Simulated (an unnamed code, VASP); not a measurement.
# CsFeF3 in two plane-wave programs

One calculation is typed for both programs; each brings its own data sets. How far apart do they land? The cell is taken from a series of runs on this material, whose earlier steps may have relaxed, scaled, displaced or heated it; both programs get it as it stands.

Calculated with the unnamed code; plane waves, with VASP 6.6.1 beside it; PBEsol.

### 1. The starting structure

It takes space group Pm-3m (No. 221, cubic). Conventional cell: a = 4.222 Å, b = 4.222 Å, c = 4.222 Å, α = 90.00°, β = 90.00°, γ = 90.00°. Nearest to Cs lie 12 F at 2.99 Å. Nearest to Fe lie 6 F at 2.11 Å. Nearest to F lie 2 Fe at 2.11 Å and 4 Cs at 2.99 Å. Farther neighbours and most contacts between anions are not listed.

### 2. The unnamed code: zone-centre phonons, PBEsol

The unnamed code runs on its PAW soft_1 files.

Second derivatives magnify differences that forces hide, and they need a tight electronic threshold.

input.yaml reads:

```yaml
crystal:
  lattice:
    - [4.2218846923, 0.0, 0.0]
    - [0.0, 4.2218846923, 0.0]
    - [0.0, 0.0, 4.2218846923]
  atoms:
    - { symbol: Cs, position: [0.0, 0.0, 0.0] }
    - { symbol: Fe, position: [0.5, 0.5, 0.5], spin: 3.78 }
    - { symbol: F, position: [0.0, 0.5, 0.5] }
    - { symbol: F, position: [0.5, 0.5, 0.0] }
    - { symbol: F, position: [0.5, 0.0, 0.5] }
kpoints:
  mp_grid: { grid: [8, 8, 8] }
hamiltonian:
  xc: pbesol
  pseudopotentials: { kind: paw, paw: { folder: soft_1 }, xc_functional: pbe }
scf:
  occupations: { method: gaussian, width: 0.15 }
output:
  eigenvalues: true
  populations: true
magnetization:
  spin_polarized: true
phonons:
  method: dfpt
  qmesh: [4, 4, 4]
  temperatures: { t_max: 1000, t_step: 50 }
  qpath:
    path:
      - [[0.0, 0.0, 0.0], [0.0, 0.5, 0.0], [0.5, 0.5, 0.0], [0.0, 0.0, 0.0], [0.5, 0.5, 0.5], [0.0, 0.5, 0.0]]
      - [[0.5, 0.5, 0.5], [0.5, 0.5, 0.0]]
    npoints: 10
```

The run is started by

```bash
$ dft run input.yaml --threads 4 --pin off --max-ram 10240MiB --backend cpu --events-out ev --progress --plain --runs-dir out
```

Numbers of over 12 decimals in the logs are rounded to 6 here.

Output:

```text
Engine: dft, aarch64-unknown-linux-gnu
Pseudopotentials: kind: paw
Pseudopotential: Cs, paw, valence charge 9, recommended cutoff 420 eV (normal), soft_1/Cs.paw
Pseudopotential: Fe, paw, valence charge 16, recommended cutoff 420 eV (normal), soft_1/Fe.paw
Pseudopotential: F, paw, valence charge 7, recommended cutoff 420 eV (normal), soft_1/F.paw
Functional definition: PBEsol
  exchange = pbesol_x
  correlation = pbesol_c
Crystal: 5 atoms, lattice volume = 75.252 Å³
Basis set: ecut = 420 eV, 1419 PW (Γ), exchange–correlation on 60×60×60 points (8 copies of the dense FFT grid, shifted against one another)
Bands: 30, of which v1, the nominal top of the filled ones, is band 23 counted from 1 (22 counted from 0)
Symmetry: 48 space group operations
Space group: Pm-3m (ITA 221), of the structure as read, at distance tolerance 4.2e-5 Å
Magnetic group: BNS 221.92 (UNI 1594), of the structure as read, at distance tolerance 4.2e-5 Å
k-points: 35 of 512
Non-local potential: Cs, projectors of the file, l = 0: 3, l = 1: 2, l = 2: 2, l = 3: 2
Non-local potential: Fe, projectors of the file, l = 0: 3, l = 1: 2, l = 2: 3, l = 3: 1
Non-local potential: F, projectors of the file, l = 0: 2, l = 1: 2, l = 2: 1
PAW form: soft (Blöchl's): semilocal exchange-correlation on the pseudo side does not see the compensation charge
PAW frozen core: Cs, regenerated for the run's functional, and the local potential with it (the file was generated under x = pbe(κ = 0.804, μ = 0.219515), c = pbe(β = 0.066725))
PAW frozen core: Fe, regenerated for the run's functional, and the local potential with it (the file was generated under x = pbe(κ = 0.804, μ = 0.219515), c = pbe(β = 0.066725))
PAW frozen core: F, regenerated for the run's functional, and the local potential with it (the file was generated under x = pbe(κ = 0.804, μ = 0.219515), c = pbe(β = 0.066725))
PAW one-centre angular grid: Cs, 194 points (default); XC on 64 Gauss nodes
PAW one-centre angular grid: Fe, 590 points (default); XC on 64 Gauss nodes
PAW one-centre angular grid: F, 110 points (default); XC on 64 Gauss nodes
Initial density: superposition of atomic densities (chi_scale 0.1, normalization cell, long waves kept (reshape's long-wave potential 0.00 eV rms))
Starting moments: Σ|m| = 3.78 μB on 1 of 5 sites
Initial wavefunctions: pseudopotential atomic-orbital guess
Functional: x = pbesol(κ = 0.804, μ = 0.123457), c = pbesol(β = 0.046)
SCF 1 converged in 12 iterations: F = -12438.839786 eV  dr2 = 4.61e-9
  greatest PAW one-centre occupation: 1.003 electrons in one spin orbital (limit 2), on the Fe atom at site 1 (counted from 0), in its partial waves of l = 1
a single point of the input's cell can leave the moments in the input for a lower state (scf.lower_state_search): this run first made a single point of its cell. This run's own SCFs start from the density of the state that the single point found, with the moments in the input. The single point stayed on the moments in the input.
Initial density: read from a saved state, or passed on in memory by an earlier SCF of this step, an earlier step, the calling program or the single point that the run made first
Stability of the state it starts from, as read at its close in the collinear treatment: not read negative (Ritz values of 1 − χ₀K, real part plus size of imaginary part, from 0.90 to 1.1, by its mixing steps under the symmetry group of the SCF that read it); its run was given moments
Starting moments: Σ|m| = 3.78 μB on 1 of 5 sites; this step starts from the density that it was given
iter 1 solved again at ethr=2.29e-7 eV; its pass at ethr=3.10e-3 eV (dr2=1.05e-4 eV) is discarded
SCF iter   1: F=—  HF=-12438.839785 eV  |F-HF|=—  |Δ(HF+E_count)|=         —  Δρ=1.64e-6 (↑1.64e-6 ↓1.63e-6)  dr2=4.68e-9  dr2_m=1.00e-10  M=4.000 μB ∫|m|=4.019 μB  β_m=0.65  ethr=2.29e-7  ⟨swp⟩=3.0  Hψ=13745  notcnv=0
eigensolver tolerance schedule: the retry pair's looser diagonalisation over-reported the residual by 22496.36 of it (diagonalisation noise at an unbounded share of the residual, at the tolerance the schedule requests for it); recorded, not acted on — ethr = c·dr2/N_el stays at c = 1.0e-1
preconditioner: auto → Kerker (q_TF=auto, 2.363 Å⁻¹)  [metal: Δε(μ)=0.102 eV  Ē_g=13.948 eV  σ=0.150 eV  W_gap=0.37  n_scr=18 (ndim 8)  ℏωp=26.4 eV  f_vac=0.016  D(μ)=4.51/eV (n_scr^D=32)]
spin=Collinear: Kerker preconditioning applied to the charge; magnetization (m = ρ↑ − ρ↓) channel mixes plain (no charge-response kernel on spin).
SCF iter   2: F=—  HF=-12438.839786 eV  |F-HF|=—  |Δ(HF+E_count)|=   4.23e-7  Δρ=8.90e-7 (↑8.90e-7 ↓6.62e-7)  dr2=1.18e-9  dr2_m=5.06e-11  M=4.000 μB ∫|m|=4.019 μB  β_m=0.48  ethr=1.02e-11  ⟨swp⟩=3.1  Hψ=4860  notcnv=0
[...]
SCF iter   2: F=—  HF=-12438.839786 eV  |F-HF|=—  |Δ(HF+E_count)|=   2.49e-6  Δρ=8.09e-8 (↑8.09e-8 ↓6.71e-8)  dr2=1.03e-11  dr2_m=2.26e-13  M=4.000 μB ∫|m|=4.019 μB  β_m=0.28  ethr=1.00e-12  ⟨swp⟩=3.8  Hψ=5485  notcnv=0
SCF iter   3: F=-12438.839786 eV  HF=-12438.839786 eV  |F-HF|=1.82e-12  |Δ(HF+E_count)|=  3.64e-12  Δρ=5.00e-8 (↑5.00e-8 ↓4.07e-8)  dr2=4.84e-12  dr2_m=1.60e-13  M=4.000 μB ∫|m|=4.019 μB  ethr=1.00e-12  ⟨swp⟩=3.9  Hψ=5466  notcnv=0
[...]
Absolute magnetization: 4.0194 μB (∫|ρ↑−ρ↓|, with the PAW one-centre terms)
Spin contamination: 0.0077 ħ² per cell (⟨S²⟩ above its minimum at these occupations)
Per-site moments (μB) at R_I (Å): [(-0.00123715, 1.231446), (3.432653, 0.870764), (0.086815, 0.870764), (0.086815, 0.870764), (0.086815, 0.870764)]
Free energy (F): -12438.839786 eV
Harris-Foulkes:  -12438.839786 eV  (|F-HF|=0.00e0)
Internal energy: -12438.789009 eV  (E = F + TS)
E sigma→0 (E₀):  -12438.814397 eV
Entropy (-TS):   -0.050777 eV (-10.155 meV/atom)
Fermi energy:    8.980460 eV
--- Per-component energies (eV) ---
  E_band       = -441.688582
  E_kinetic    = 1057.662697
  E_local      = -5303.193611  (includes V_loc(G=0)·N_el)
  E_nonlocal   = 588.428005
  E_hartree    = 2169.173601
  E_xc         = -512.677010
  E_vxc        = -569.156693  (∫ρ·V_xc dr)
  E_paw        = -6925.375530  (= ΣΔE_a)
  E_vpaw       = -553.777474  (= ΣTr[D̂ρ^β])
  E_aug_tail   = 0.001181  (compensation charges beyond the density's cutoff)
  E_ewald      = -3513.259036
  E_core_change = 0.450694  (= ΣΔE_core)
  E_smearing   = -0.050777  (= −TS)
  E_closure    = -0.000000  (closes the sum)
  Σ components = -12438.839786   (vs F -12438.839786, Δ=0.00e0)
--- Band table (eV; the first three rows and the last of 70) ---
  k-point 0 ↑: bands = [... 19 lower, 4.3799, 5.4305, 5.4305, 5.4305, 5.6226, 5.6226, 10.5880, 13.1520, ... 3 higher]
  k-point 1 ↑: bands = [... 19 lower, 4.3025, 5.4325, 5.5363, 5.5363, 5.6232, 5.8585, 10.8875, 13.2925, ... 3 higher]
  k-point 2 ↑: bands = [... 19 lower, 4.1118, 5.4374, 5.6245, 5.7564, 5.7564, 6.2740, 11.6613, 13.6498, ... 3 higher]
  k-point 34 ↓: bands = [... 19 lower, 4.2761, 9.4022, 9.4022, 9.4022, 11.2018, 11.2018, 13.4505, 13.4505, ... 3 higher]
--- Phonons (Γ-DFPT): 4 representative perturbations + reference (Σ response iterations 12) ---
  ASR residual: 2.498e-4 → 0.000e0 eV/Å²; symmetrization residual: 2.498e-6 eV/Å²
  ASR residual per site (eV/Å²): 7.42e-6 5.72e-5 2.50e-4 2.50e-4 2.50e-4
  Γ frequencies (cm⁻¹): 0.00 0.00 0.00 118.47 118.47 118.47 203.15 203.15 203.15 218.52 218.52 218.52 293.58 293.58 293.58
--- Phonons (arbitrary-q DFPT): 10 irreducible q on the 4×4×4 mesh ---
  q = [0.0000, 0.0000, 0.0000] (star 1, of the zone-centre solve; hermiticity 9.40e-7, symmetrization 4.08e-12): -0.00 -0.00 0.00 118.47 118.47 118.47 203.15 203.15 203.15 218.52 218.52 218.52 293.58 293.58 293.58
  q = [0.0000, 0.0000, 0.2500] (star 6, 9 solved perturbations in 1560 linear systems a pass and spin channel, the states on 200 of 512 k-point pairs; hermiticity 4.98e-7, symmetrization 1.60e-12): 47.36 47.36 74.50 116.25 116.25 141.22 203.19 203.19 208.20 217.40 217.40 256.11 278.60 290.97 290.97
  q = [0.0000, 0.0000, -0.5000] (star 3, 9 solved perturbations in 975 linear systems a pass and spin channel, the states on 125 of 512 k-point pairs; hermiticity 1.05e-6, symmetrization 3.56e-12): 73.01 73.01 101.38 109.43 109.43 172.35 202.28 202.28 211.00 212.99 218.01 218.01 288.23 288.23 303.70
  q = [0.0000, 0.2500, 0.2500] (star 12, 9 solved perturbations in 2460 linear systems a pass and spin channel, the states on 320 of 512 k-point pairs; hermiticity 4.48e-7, symmetrization 1.07e-13): 46.31 62.99 88.99 118.86 142.48 146.17 191.41 204.97 211.29 213.99 218.36 239.81 273.96 287.71 290.08
  q = [0.0000, 0.2500, -0.5000] (star 12, 15 solved perturbations on 200 of 512 k-point pairs; hermiticity 5.81e-7, symmetrization 4.77e-14): 72.15 75.20 77.72 120.02 130.17 174.18 176.20 187.22 204.86 212.93 225.15 227.06 283.18 283.91 284.24
  q = [0.0000, -0.5000, -0.5000] (star 3, 9 solved perturbations in 975 linear systems a pass and spin channel, the states on 125 of 512 k-point pairs; hermiticity 1.15e-6, symmetrization 1.07e-12): -103.08 76.81 76.81 83.08 131.18 168.37 188.92 188.92 207.19 207.19 236.53 236.53 261.15 279.08 280.14
  q = [0.2500, 0.2500, 0.2500] (star 8, 4 solved perturbations in 1376 linear systems a pass and spin channel, the states on 512 of 512 k-point pairs; hermiticity 3.37e-7, symmetrization 1.92e-12): 61.94 61.94 88.70 141.06 141.06 162.70 183.87 202.56 202.56 212.15 212.15 234.22 234.22 269.03 313.03
  q = [0.2500, 0.2500, -0.5000] (star 12, 9 solved perturbations in 2460 linear systems a pass and spin channel, the states on 320 of 512 k-point pairs; hermiticity 3.18e-7, symmetrization 5.52e-13): 62.02 76.62 80.46 105.06 140.25 173.98 177.18 178.36 190.17 208.09 213.38 228.96 230.42 266.06 316.90
  q = [0.2500, -0.5000, -0.5000] (star 6, 9 solved perturbations in 1560 linear systems a pass and spin channel, the states on 200 of 512 k-point pairs; hermiticity 4.61e-7, symmetrization 7.90e-13): -137.67 76.44 76.44 83.03 132.87 165.83 173.19 173.19 174.32 211.59 211.59 233.91 233.91 247.30 323.79
  q = [-0.5000, -0.5000, -0.5000] (star 1, 4 solved perturbations in 350 linear systems a pass and spin channel, the states on 125 of 512 k-point pairs; hermiticity 2.59e-7, symmetrization 2.02e-12): -171.44 -171.44 76.03 76.03 76.03 163.28 163.28 163.28 207.14 207.14 207.14 234.67 234.67 234.67 333.69
  sum rule: each row above includes the acoustic sum rule's correction from the zone centre's row sums; it moved no ω² by more than (1.89 cm⁻¹)²
  mesh force constants: q→R imaginary residual 1.45e-18; ASR residual 2.498e-4 → 0.000e0 eV/Å²; symmetrization residual 2.665e-15 eV/Å²
  interpolated dispersion: 62 rows × 15 modes
  density of states and harmonic sums: on the 16×16×16 q-mesh, interpolated from the force constants of a 4×4×4 supercell (no non-analytic term)
  largest difference from the sums on the solved wave vectors: F 4.31e-3 eV, S 8.46e-6 and C_V 3.31e-6 eV/K
  zero-point energy: 0.165694 eV/cell   skipped modes (ω ≤ 0): 58, of them read as no rigid motion or as one in doubt: 55 (2.566e-1 modes/cell left out, lowest -171.44 cm⁻¹)   left out of the sums: 1.72e-2 of the cell's modes: C_V's classical limit lies that fraction below 3 k_B per atom; for a crystal, a wire or a layer, F and S can be off by more, and a phonons.interpolated_qmesh denser along its periods is the remedy for the sampling
--- Löwdin populations: 5 sites ---
  site symbol       q [e]    m [muB]
     0     Cs      8.1403     0.0017
     1     Fe     14.6677     3.6965
     2      F      7.6599     0.0993
     3      F      7.6599     0.0993
     4      F      7.6599     0.0993
  spilling = 0.004616 (of n_electrons = 46.000000)
[key lines of the parts left out:]
SCF converged after 5 iterations
Magnetization: 4.0000 μB (25.0000 up, 21.0000 down)
```

Run time: 26 min. Hardware: 4 threads of Arm Neoverse V2, shared host; peak memory 5.3 GiB.

Reading the cycles: dr2 is the Hartree energy of the density residual (eV), the measure of convergence; HF is the Harris–Foulkes estimate of the energy, which meets the free energy F at convergence.

(Continued in part 2 of 3.)

[Lines on the potential files, build, host, timing and source positions are cut from VASP's logs without a mark.]

[Logs are printed without paths, hosts, clocks, repeated set-up lines and the standing remarks that a program may print on its own settings, such as how far it seeks lower states.]

[Hosts, paths, dates, database ids (printed as entryN), source tags and the programs' standing remarks are cut or masked in the printed files.]

[VASP runs that did not converge can be left out without a line of their own.]
